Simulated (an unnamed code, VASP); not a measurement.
# Cross-check of SiRu between VASP and the unnamed code, part 2 of 2

Wanted: the spread between two codes on one cell, functional and k mesh. The cell is taken from a series of runs on this material, whose earlier steps may have relaxed, scaled, displaced or heated it; both programs get it as it stands.

VASP 6.6.1 and the unnamed code.

So far: Set-up; VASP: relaxation of cell and atoms, r2SCAN with rVV10.

**3. The unnamed code: relaxation of cell and atoms, r2SCAN with rVV10**

Level of this step: the unnamed code beside VASP: Kohn-Sham DFT, plane waves, r2SCAN with rVV10 (unnamed code).

The unnamed code runs on its default PAW (the set named soft_2) files.

The same cell, functional, mesh and smearing now go to the unnamed code, which takes its cutoff from its data sets.

The input, input.yaml:

```yaml
crystal:
  lattice:
    - [4.70859538, 0.0, 0.0]
    - [0.0, 4.70859538, 0.0]
    - [0.0, 0.0, 4.70859538]
  atoms:
    - { symbol: Si, position: [0.16242227, 0.33757773, 0.66242227] }
    - { symbol: Si, position: [0.33757773, 0.66242227, 0.16242227] }
    - { symbol: Si, position: [0.66242227, 0.16242227, 0.33757773] }
    - { symbol: Si, position: [0.83757773, 0.83757773, 0.83757773] }
    - { symbol: Ru, position: [0.87059449, 0.62940551, 0.37059449] }
    - { symbol: Ru, position: [0.62940551, 0.37059449, 0.87059449] }
    - { symbol: Ru, position: [0.37059449, 0.87059449, 0.62940551] }
    - { symbol: Ru, position: [0.12940551, 0.12940551, 0.12940551] }
kpoints:
  mp_grid: { grid: [6, 6, 6] }
hamiltonian:
  xc: r2scan
  dispersion: rvv10
scf:
  occupations: { method: gaussian, width: 0.01 }
output:
  forces: true
  stress: true
  eigenvalues: true
relax:
  adjacent_minimum: "off"
  f_tol: 0.005
  max_steps: 60
  cell: { stress_tol: 0.03 }
```

Run with:

```
dft run input.yaml --threads 4 --pin off --max-ram 16384MiB --backend cpu --events-out ev --progress --plain --runs-dir out
```

Numbers of over 12 decimals in the logs are rounded to 6 here.

The log of the run:

```text
Engine: dft, aarch64-unknown-linux-gnu
Pseudopotentials: kind: paw
Pseudopotential: Si, paw, valence charge 4, recommended cutoff 500 eV (meta_gga), Si.paw
Pseudopotential: Ru, paw, valence charge 16, recommended cutoff 500 eV (meta_gga), Ru.paw
Functional definition: r2SCAN+rVV10
  parameter k0 = 0.174
  parameter k1 = 0.065
  parameter a1 = 4.9479
  exchange = r2scan_x(k0 = k0, k1 = k1, a1 = a1)
  correlation = r2scan_c + rvv10(11.95, 0.0093)
Crystal: 8 atoms, lattice volume = 104.394 Å³
Basis set: ecut = 500 eV, 2601 PW (Γ), exchange–correlation on 160×160×160 points (64 copies of the dense FFT grid, shifted against one another)
Bands: 48, of which v1, the nominal top of the filled ones, is band 40 counted from 1 (39 counted from 0)
Symmetry: 12 space group operations
Space group: P213 (ITA 198), of the structure as read, at distance tolerance 4.7e-5 Å
k-points: 24 of 216 (time reversal used)
Non-local potential: Si, projectors of the file, l = 0: 2, l = 1: 2, l = 2: 2
Non-local potential: Ru, projectors of the file, l = 0: 3, l = 1: 2, l = 2: 2, l = 3: 1
PAW form: soft (Blöchl's): semilocal exchange-correlation on the pseudo side does not see the compensation charge
rVV10 density: all electrons in the spheres
PAW frozen core: Si, regenerated for the run's functional (the file was generated under x = pbe(κ = 0.804, μ = 0.219515), c = pbe(β = 0.066725))
PAW frozen core: Ru, regenerated for the run's functional (the file was generated under x = pbe(κ = 0.804, μ = 0.219515), c = pbe(β = 0.066725))
PAW one-centre angular grid: Si, 302 points (default); XC on 160 Gauss nodes
PAW one-centre angular grid: Ru, 590 points (default); XC on 160 Gauss nodes
Initial density: superposition of atomic densities (neutral atoms: chi_scale 0, normalization atom), corrected by the library's trained network
Initial wavefunctions: pseudopotential atomic-orbital guess
Functional: x = r2scan, c = r2scan + rvv10(b = 11.95, C = 0.0093); τ floored in thin density (d = 2e-4 eV/Å³)
SCF iter   1: F=—  HF=-26116.437199 eV  |F-HF|=—  |Δ(HF+E_count)|=         —  Δρ=1.44e-2  dr2=8.12e-2  dr2_τ=1.13e-1  ethr=1.77e-3  ⟨swp⟩=6.4  Hψ=4410  notcnv=0
preconditioner: auto → Resta (q_TF=auto, 2.610 Å⁻¹)  ε∞=13.2  [insulator: Δε(μ)=0.360 eV  Ē_g=7.198 eV  σ=0.010 eV  W_gap=1.00  n_scr=26 (ndim 8)  ℏωp=25.2 eV  f_vac=0.000  D(μ)=0.00/eV (n_scr^D=0)  ε∞_Penn≈13.2]
SCF iter   2: F=—  HF=-26116.526465 eV  |F-HF|=—  |Δ(HF+E_count)|=   8.93e-2  Δρ=8.22e-3  dr2=2.91e-2  dr2_τ=7.54e-4  ethr=1.02e-4  ⟨swp⟩=2.0  Hψ=2044  notcnv=0  defer=68
SCF iter   3: F=—  HF=-26116.529594 eV  |F-HF|=—  |Δ(HF+E_count)|=   3.13e-3  Δρ=1.46e-3  dr2=1.82e-3  dr2_τ=4.38e-4  ethr=3.64e-5  ⟨swp⟩=2.0  Hψ=1798  notcnv=0  defer=68
SCF iter   4: F=—  HF=-26116.529547 eV  |F-HF|=—  |Δ(HF+E_count)|=   4.69e-5  Δρ=5.05e-4  dr2=1.24e-4  dr2_τ=1.60e-5  ethr=2.28e-6  ⟨swp⟩=2.0  Hψ=2168  notcnv=0  defer=68
SCF iter   5: F=—  HF=-26116.529580 eV  |F-HF|=—  |Δ(HF+E_count)|=   3.23e-5  Δρ=1.21e-4  dr2=1.20e-5  dr2_τ=1.39e-6  ethr=1.54e-7  ⟨swp⟩=2.0  Hψ=1656  notcnv=0  defer=68
SCF iter   6: F=—  HF=-26116.529589 eV  |F-HF|=—  |Δ(HF+E_count)|=   9.66e-6  Δρ=3.15e-5  dr2=8.86e-7  dr2_τ=2.58e-8  ethr=1.49e-8  ⟨swp⟩=2.0  Hψ=1658  notcnv=0  defer=68
SCF iter   7: F=-26116.529591 eV  HF=-26116.529591 eV  |F-HF|=6.94e-9  |Δ(HF+E_count)|=   1.45e-6  Δρ=9.58e-6  dr2=9.10e-8  dr2_τ=7.33e-9  ethr=1.25e-10  ⟨swp⟩=10.4  Hψ=5649  notcnv=0
SCF 1 converged in 7 iterations: F = -26116.529591 eV  dr2 = 9.10e-8
  greatest PAW one-centre occupation: 0.997 electrons in one spin orbital (limit 2), on the Ru atom at site 7 (counted from 0), in its partial waves of l = 1
relax step   1: F+E_penalty+E_count = -26116.52959074 eV  Δ(F+E_penalty+E_count) = +0.000e0 eV  max|allowed force component| = 2.266e-3 eV/Å  Δτ_max = 0.0000 Å  P = -2.076 GPa  Ω = 104.394 Å³  (7 SCF iters, dr2 threshold 1.00e-7 eV, accepted)
[...]
relax step   4: F+E_penalty+E_count = -26116.53613477 eV  Δ(F+E_penalty+E_count) = -3.556e-5 eV  max|allowed force component| = 9.432e-4 eV/Å  Δτ_max = 0.0014 Å  P = -0.003 GPa  Ω = 103.438 Å³  energy of the carried Pulay correction = +3.814e-4 eV  (6 SCF iters, dr2 threshold 2.54e-9 eV, accepted)
[...]
relax step   5: F+E_penalty+E_count = -26116.53578240 eV  Δ(F+E_penalty+E_count) = +3.524e-4 eV  max|allowed force component| = 9.234e-4 eV/Å  Δτ_max = 0.0000 Å  P = -0.005 GPa  Ω = 103.438 Å³  stress off target by 5.05e-3 GPa  SCF on the basis re-selected at this cell (its energy is not comparable with the rows above)  (6 SCF iters)
basis re-selected at this cell: Δ(F+E_penalty+E_count) = +3.524e-4 eV, ΔP = -0.003 GPa vs the last step (what re-selecting the basis moved, of the pressure what is left beyond the Pulay correction that the steps carried, after the strain that the cell walked since its last selection, with what the two solves' SCF thresholds leave and, on support functions, any second-order correction that the steps lacked; it is no m [...]
SCF converged after 6 iterations
Free energy (F): -26116.535782 eV
Harris-Foulkes:  -26116.535782 eV  (|F-HF|=1.46e-11)
Internal energy: -26116.535782 eV  (E = F + TS)
E sigma→0 (E₀):  -26116.535782 eV
Fermi energy:    18.396698 eV
--- Per-component energies (eV) ---
  E_band       = -411.518422
  E_kinetic    = 2245.740831
  E_local      = -6960.016784  (includes V_loc(G=0)·N_el)
  E_nonlocal   = 1467.919626
  E_hartree    = 2480.201964
  E_xc         = -946.406549
  E_vxc        = -1284.538542  (∫ρ·V_xc dr)
  E_paw        = -15995.194393  (= ΣΔE_a)
  E_vpaw       = -926.020593  (= ΣTr[D̂ρ^β])
  E_aug_tail   = 0.000165  (compensation charges beyond the density's cutoff)
  E_vtau       = 84.992473  (kinetic-family band-sum trace: ∫τ·v_τ [+ j·A + Jᵃ·Aᵃ] dr)
  E_ewald      = -8407.231089
  E_core_change = -1.549554  (= ΣΔE_core)
  E_smearing   = -0.000000  (= −TS)
  E_closure    = 0.000000  (closes the sum)
  Σ components = -26116.535782   (vs F -26116.535782, Δ=0.00e0)
--- Forces (eV/Å), atoms counted from 1 ---
  atom   1  Si     0.00029278    -0.00029278     0.00029278
  atom   2  Si    -0.00029278     0.00029278     0.00029278
  atom   3  Si     0.00029278     0.00029278    -0.00029278
  atom   4  Si    -0.00029278    -0.00029278    -0.00029278
  atom   5  Ru     0.00092340    -0.00092340     0.00092340
  atom   6  Ru    -0.00092340     0.00092340     0.00092340
  atom   7  Ru     0.00092340     0.00092340    -0.00092340
  atom   8  Ru    -0.00092340    -0.00092340    -0.00092340
  max |Σ_I F_I| component: 1.04e-16 eV/Å
--- Stress (GPa, compression-positive) ---
       -0.005052       0.000000       0.000000
        0.000000      -0.005052      -0.000000
        0.000000      -0.000000      -0.005052
  P = ⅓ Tr σ = -0.0051 GPa (-0.051 kbar)
--- Band table (eV; the first three rows and the last of 24) ---
  k-point 0: bands = [... 36 lower, 17.7214, 17.7214, 17.8968, 17.8968, 19.4516, 19.4516, 19.4516, 21.7308, ... 4 higher]
  k-point 1: bands = [... 36 lower, 17.3225, 17.7796, 17.8921, 18.2197, 19.0031, 19.3134, 19.9986, 21.4010, ... 4 higher]
  k-point 2: bands = [... 36 lower, 17.1580, 17.5191, 17.9469, 18.2147, 18.6975, 18.9656, 20.4948, 21.2034, ... 4 higher]
  k-point 23: bands = [... 36 lower, 17.0951, 17.0951, 17.0951, 17.0951, 19.0883, 19.0883, 19.0883, 19.0883, ... 4 higher]
--- Relaxed structure (4 steps of the walk, 4 accepted, 1 SCFs on fresh bases) ---
  F+E_penalty+E_count = -26116.53578240 eV   max|allowed force component| = 9.234e-4 eV/Å   (the final SCF, on the basis selected at the relaxed cell)
  cell:  # Å, volume = 103.4384 Å³
    - [4.694189, 0, 0]
    - [0, 4.694189, 0]
    - [0, 0, 4.694189]
  atoms:
    - { symbol: Si, position: [0.162088, 0.337912, 0.662088] }
    - { symbol: Si, position: [0.337912, 0.662088, 0.162088] }
    - { symbol: Si, position: [0.662088, 0.162088, 0.337912] }
    - { symbol: Si, position: [0.837912, 0.837912, 0.837912] }
    - { symbol: Ru, position: [0.869802, 0.630198, 0.369802] }
    - { symbol: Ru, position: [0.630198, 0.369802, 0.869802] }
    - { symbol: Ru, position: [0.369802, 0.869802, 0.630198] }
    - { symbol: Ru, position: [0.130198, 0.130198, 0.130198] }
```

Wall time 36 s (4 threads of Arm Neoverse V2, shared host); peak memory 0.69 GiB.

The column dr2 measures how far the density is from self-consistency, as an energy; F and HF (Harris–Foulkes) agree once it is small.

**4. Differences**

Known differences besides the potentials themselves: VASP keeps PBE cores, the unnamed code makes them for the functional; the data sets hold 80 valence electrons in the unnamed code (on its default PAW (the set named soft_2) files) and 72 in VASP; the cutoff is 500 eV in the unnamed code and 550 eV in VASP; the unnamed code adds a Pulay correction to the stress that steers its cell, VASP none. Total energies have different zeros and are not compared.

Both answers:

```
                                         quantity  unnamed   VASP  difference
                                      volume (Å³)  103.44  103.82     -0.37 %
edge a after relaxation, in the typed setting (Å)   4.694   4.700     -0.12 %
```

**5. What came out**

```
difference in volume (relaxation of cell and atoms, r2SCAN with rVV10) : -0.37 %
```

The difference in volume is -0.37 % (relaxation of cell and atoms, r2SCAN with rVV10), within the 1.2 % picked in this series as the mark of a large difference, as far as the stopping tolerances let one tell. The data sets hold unlike numbers of valence electrons (80 in the unnamed code and 72 in VASP), so part of the differences may come from the potentials. Such differences can come from data sets, numerical settings and the points named under the comparisons, not from the functional's error against experiment.

[Lines on the potential files, build, host, timing and source positions are cut from VASP's logs without a mark.]

[Logs are printed without paths, hosts, clocks, repeated set-up lines and the standing remarks that a program may print on its own settings, such as how far it seeks lower states.]

[Hosts, paths, dates, database ids (printed as entryN), source tags and the programs' standing remarks are cut or masked in the printed files.]

[VASP runs that did not converge can be left out without a line of their own.]
